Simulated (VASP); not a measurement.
# NaAsF6 (P1) in VASP: further runs, part 2 of 2

VASP 6.6.1. Earlier steps stand in the parts before.

### Step 3. Single point, PBEsol

Input file INCAR:

```
ALGO = Normal
EDIFF = 1E-6
ENCUT = 520
GGA = PS
ISIF = 2
ISMEAR = -1
LASPH = True
LCHARG = True
LELF = True
LREAL = Auto
LVHAR = True
LWAVE = False
NBANDS = 68
NELM = 60
PREC = Accurate
SIGMA = 0.0689
```

Input file KPOINTS:

```
Automatic mesh
0
Gamma
  2 2 2
  0.5 0.5 0.5
```

Input file POSCAR:

```
NaAsF6
1.0
    5.1303875789      0.0000000000      0.0000000000
    0.0000000000      2.9620306497     -4.7384696114
    0.0000000000      5.9240612994      4.7384696114
Na As F
2 2 12
Direct
   -0.0198903101      0.0021861113      0.4602283017
    0.5232269412      0.4713327822      0.0264515921
    0.0414005758     -0.0041927710     -0.0066579129
    0.4548241169      0.5106902106      0.5148786938
    0.1627631416      0.9914657562      0.2089696543
    0.6239633850      0.5281300587      0.7149209580
    0.2014303957      0.3688301782      0.6083630006
    0.7698279982      0.8489096232      0.0770941849
    0.6220812660      0.2445827782      0.4385137465
    0.1735995549      0.7085892969      0.9424567881
    0.9164520083     -0.0348815446      0.7712093061
    0.2915654962      0.4947125837      0.3061050642
    0.7117758539      0.6704422045      0.4232600769
    0.3369501765      0.1100572911      0.9004228115
    0.2975467207      0.7902160175      0.5690882936
    0.9028945530      0.2853674706      0.0232953035
```

Potentials or basis: VASP PAW PBE potentials, release 64 (Na_pv, As, F).

On the command line:

```sh
$ cat potpaw_PBE.64/Na_pv/POTCAR potpaw_PBE.64/As/POTCAR potpaw_PBE.64/F/POTCAR > POTCAR
$ mpirun -np 1 vasp_std > vasp.out
```

OUTCAR:

```text
EDIFF = 1E-6
   ENCUT = 520
   GGA = PS
   ISIF = 2
   ISMEAR = -1
   LASPH = True
   LREAL = Auto
   NELM = 60
   PREC = Accurate

 ion  position               nearest neighbor table
   1  0.980  0.002  0.460-   5 2.12  15 2.23   9 2.30  13 2.30
   2  0.523  0.471  0.026-  16 2.21  14 2.34
   3  0.041  0.996  0.993-  10 1.74   5 1.75  16 1.76   8 1.77  11 1.79  14 1.82
   4  0.455  0.511  0.515-   7 1.72   6 1.74   9 1.76  15 1.76  13 1.78  12 1.78
   5  0.163  0.991  0.209-   3 1.75   1 2.12
   6  0.624  0.528  0.715-   4 1.74
   7  0.201  0.369  0.608-   4 1.72
   8  0.770  0.849  0.077-   3 1.77
   9  0.622  0.245  0.439-   4 1.76   1 2.30
  10  0.174  0.709  0.942-   3 1.74
  11  0.916  0.965  0.771-   3 1.79
  12  0.292  0.495  0.306-   4 1.78
  13  0.712  0.670  0.423-   4 1.78   1 2.30
  14  0.337  0.110  0.900-   3 1.82   2 2.34
  15  0.298  0.790  0.569-   4 1.76   1 2.23
  16  0.903  0.285  0.023-   3 1.76   2 2.21

  LATTYP: Found a simple monoclinic cell.
 ALAT       =     5.5880873139
 B/A-ratio  =     0.9180936680
 C/A-ratio  =     1.3575330505
[... 193 lines left out ...]
 fundamental gap:      5.2202895380
 Fermi energy:        -1.1035852543

 k-point     1 :       0.2500    0.2500    0.2500
  band No.  band energies     occupation
      1     -25.2846      2.00000
      2     -25.2184      2.00000
      3     -24.1924      2.00000
      4     -23.8308      2.00000
      5     -23.7626      2.00000
      6     -23.6695      2.00000
[... 265 lines left out ...]
     65       9.6857      0.00000
     66      10.2775      0.00000
 [bands above 66 left out]

------------------------ aborting loop because EDIFF is reached ----------------------------------------

  FORCE on cell =-STRESS in cart. coord.  units (eV):
  Direction    XX          YY          ZZ          XY          YZ          ZX
  --------------------------------------------------------------------------------------
  -------------------------------------------------------------------------------------
  Total        1.3505402      1.6322618     -1.2500727      0.2761974     -1.9714261      0.3598797
  in kB       10.0165701     12.1060179     -9.2714310      2.0484771    -14.6215023      2.6691244
  external PRESSURE =       4.2837190 kB  Pullay stress =       0.0000000 kB

 VOLUME and BASIS-vectors are now :
 -----------------------------------------------------------------------------
  energy-cutoff  :      520.00
  volume of cell :      216.02
      direct lattice vectors                 reciprocal lattice vectors
     5.130387579  0.000000000  0.000000000     0.194917048  0.000000000  0.000000000
     0.000000000  2.962030650 -4.738469611     0.000000000  0.112535410 -0.140692401
     0.000000000  5.924061299  4.738469611     0.000000000  0.112535410  0.070346200

 POSITION                                       TOTAL-FORCE (eV/Angst)
 -----------------------------------------------------------------------------------
      5.02834      2.73290      2.17042        -0.290205      0.549146      0.369296
      2.68436      1.55280     -2.10806        -0.203861      0.068934     -0.341904
      0.21240      8.83423     -0.01168         0.278306     -2.640469     -0.581645
      2.33342      4.56285      0.01985         0.543635      0.302450     -1.474169
      0.83504      4.17470     -3.70783         0.659524      0.377966     -0.890380
      3.20117      5.79957      0.88510         0.008690      0.201727      0.148197
[... 8 lines left out ...]
      1.52653      5.71196     -1.04781         0.342457     -0.012789      0.231408
      4.63220      0.98327     -1.24182         0.348681      0.309282      0.620433
 -----------------------------------------------------------------------------------
    total drift:                                0.016102     -0.001183      0.001029

  FREE ENERGIE OF THE ION-ELECTRON SYSTEM (eV)
  ---------------------------------------------------
  free  energy   TOTEN  =       -73.9659267884 eV

  energy  without entropy=      -73.9659267883  energy(sigma->0) =      -73.96592679
```

stdout:

```text
POSCAR found type information on POSCAR NaAsF
 POSCAR found :  3 types and      16 ions
 scaLAPACK will be used
 -----------------------------------------------------------------------------
|                                                                             |
|                                                                             |
|     You enforced a specific xc type in the INCAR file but a different       |
|     I HOPE YOU KNOW WHAT YOU ARE DOING!                                     |
|                                                                             |
 -----------------------------------------------------------------------------

 LDA part: xc-table for (Slater+PW92), standard interpolation
 POSCAR, INCAR and KPOINTS ok, starting setup
 FFT: planning ... GRIDC
 FFT: planning ... GRID_SOFT
 FFT: planning ... GRID
 WAVECAR not read
 entering main loop
```

It took 63 s on 1 thread of Intel Xeon Platinum 8488C (Sapphire Rapids), shared host; peak memory 0.3 GiB.

Results:

```
Free energy            : -73.9659 eV
Pressure               : 0.4 GPa
Largest force          : 2.718 eV/Å
Band gap on the k mesh : 5.22 eV
```

Forces on the atoms (eV/Å):
```
Na  -0.290  0.549  0.369
Na  -0.204  0.069 -0.342
As   0.278 -2.640 -0.582
As   0.544  0.302 -1.474
F    0.660  0.378 -0.890
F    0.009  0.202  0.148
F   -0.561 -0.496  0.558
F   -0.475  0.092 -0.631
F   -0.172 -0.246  0.299
F    0.469 -0.292  0.450
F   -0.238  0.909  0.327
F    0.190 -0.094  0.246
F   -0.033 -0.119  0.022
F   -0.866  1.090  0.648
F    0.342 -0.013  0.231
F    0.349  0.309  0.620
```

Stress tensor (GPa, compression positive):
```
 1.00  0.20  0.27
 0.20  1.21 -1.46
 0.27 -1.46 -0.93
```

Caveat: the k points lie up to 0.61 Å⁻¹ apart; the atoms stand as in a frame of molecular dynamics; the PAW data sets were made with another functional, which shifts forces and pressure a little; a shifted mesh leaves out Γ, where band edges can lie. A k mesh can miss the band edges.

### Step 4. Single point, PBEsol

Input file INCAR:

```
SYSTEM = NaAsF6
PREC = Accurate
ENCUT = 520
EDIFF = 1E-6
ISMEAR = -1
SIGMA = 0.0689
LREAL = Auto
LASPH = .True.
NELM = 100
ALGO = Normal
ISIF = 2
LWAVE = .False.
LCHARG = .False.
GGA = PS
NBANDS = 68
```

KPOINTS is that of step 3.

Input file POSCAR:

```
NaAsF6
1.0
    5.1303875789      0.0000000000      0.0000000000
    0.0000000000      2.9620306497     -4.7384696114
    0.0000000000      5.9240612994      4.7384696114
Na As F
2 2 12
Direct
   -0.0490588666      0.0223658542      0.4636771153
    0.5345473335      0.4789565340      0.0370423356
    0.0625689570     -0.0155275039     -0.0200671552
    0.4369151386      0.5208772761      0.5197281709
    0.1933590757      0.9955879923      0.1986522072
    0.6097018894      0.5521145259      0.7187052323
    0.1805356780      0.3493962695      0.6017585506
    0.7886717987      0.8506457357      0.0667652205
    0.6048815908      0.2504769092      0.4525778149
    0.2043707193      0.6924265510      0.9577489237
    0.9312701870     -0.0355956627      0.7771355176
    0.2695279799      0.4975886217      0.3197708727
    0.6827862313      0.6595022734      0.4028094802
    0.3335369840      0.0972795460      0.8958234453
    0.2816229725      0.7846043874      0.5896099956
    0.9393296171      0.2832750761      0.0191087729
```

On the command line:

```sh
$ cat potpaw_PBE.64/Na_pv/POTCAR potpaw_PBE.64/As/POTCAR potpaw_PBE.64/F/POTCAR > POTCAR
$ mpirun -np 1 vasp_std > vasp.out
```

It took 62 s on 1 thread of Intel Xeon Platinum 8488C (Sapphire Rapids), shared host; peak memory 0.3 GiB.

The run converged. Its results:

```yaml
Free_energy: -73.8181 eV
Pressure: 3.5 GPa
Largest_force: 2.922 eV/Å
Band_gap_on_the_k_mesh: 5.89 eV
```

Forces in eV/Å, atoms in the order of the input:
```
Na   0.183 -0.101  0.206
Na   0.120  0.019 -0.008
As  -0.129  1.529  2.487
As   0.239 -0.718  0.912
F   -0.031  0.525 -0.616
F    0.135 -0.074  0.275
F    0.459  0.213 -0.176
F   -0.650  0.151 -0.185
F   -0.077 -0.255  0.326
F   -0.239 -0.500 -0.507
F   -1.464 -1.764 -0.829
F   -0.448 -0.742 -0.374
F    0.337  0.633 -0.251
F    2.160  0.404 -0.977
F   -0.330  0.450 -0.907
F   -0.265  0.230  0.623
```

Stress tensor (GPa, compression positive):
```
4.55 0.48 0.10
0.48 4.71 0.00
0.10 0.00 1.12
```

Levels at points of the mesh, in eV from the valence-band top:
```
           k point  band 50  band 51  band 52  band 53  band 54  band 55  band 56  band 57  band 58  band 59
(0.25, 0.25, 0.25)    -0.30    -0.23    -0.18    -0.09    -0.01     5.91     6.29     9.73    10.31    11.04
```

Caveat: the k points lie up to 0.61 Å⁻¹ apart; the atoms stand as in a frame of molecular dynamics; the PAW data sets were made with another functional, which shifts forces and pressure a little; a shifted mesh leaves out Γ, where band edges can lie.

### Step 5. Overview

```csv
cell,gap on the mesh (eV),pressure (GPa),largest force (eV/Å)
"as given, atomic positions A",5.47,2.7,3.00
"as given, atomic positions B",5.22,0.4,2.72
"as given, atomic positions C",5.89,3.5,2.92
```

Alike in all rows: task single point; level PBEsol; potentials or basis VASP PAW PBE potentials, release 64 (Na_pv, As, F); no spin polarisation; k mesh 2 × 2 × 2, shifted; cutoff (eV) 520; smearing fermi-dirac 0.0689 eV.

Caveats: all runs use coarse meshes; the atoms stand as in a frame of molecular dynamics; the PAW data sets were made with another functional, which shifts forces and pressure a little; a shifted mesh leaves out Γ, where band edges can lie.

Total energies depend on the potentials used, so only differences within one code and one set of settings carry meaning.
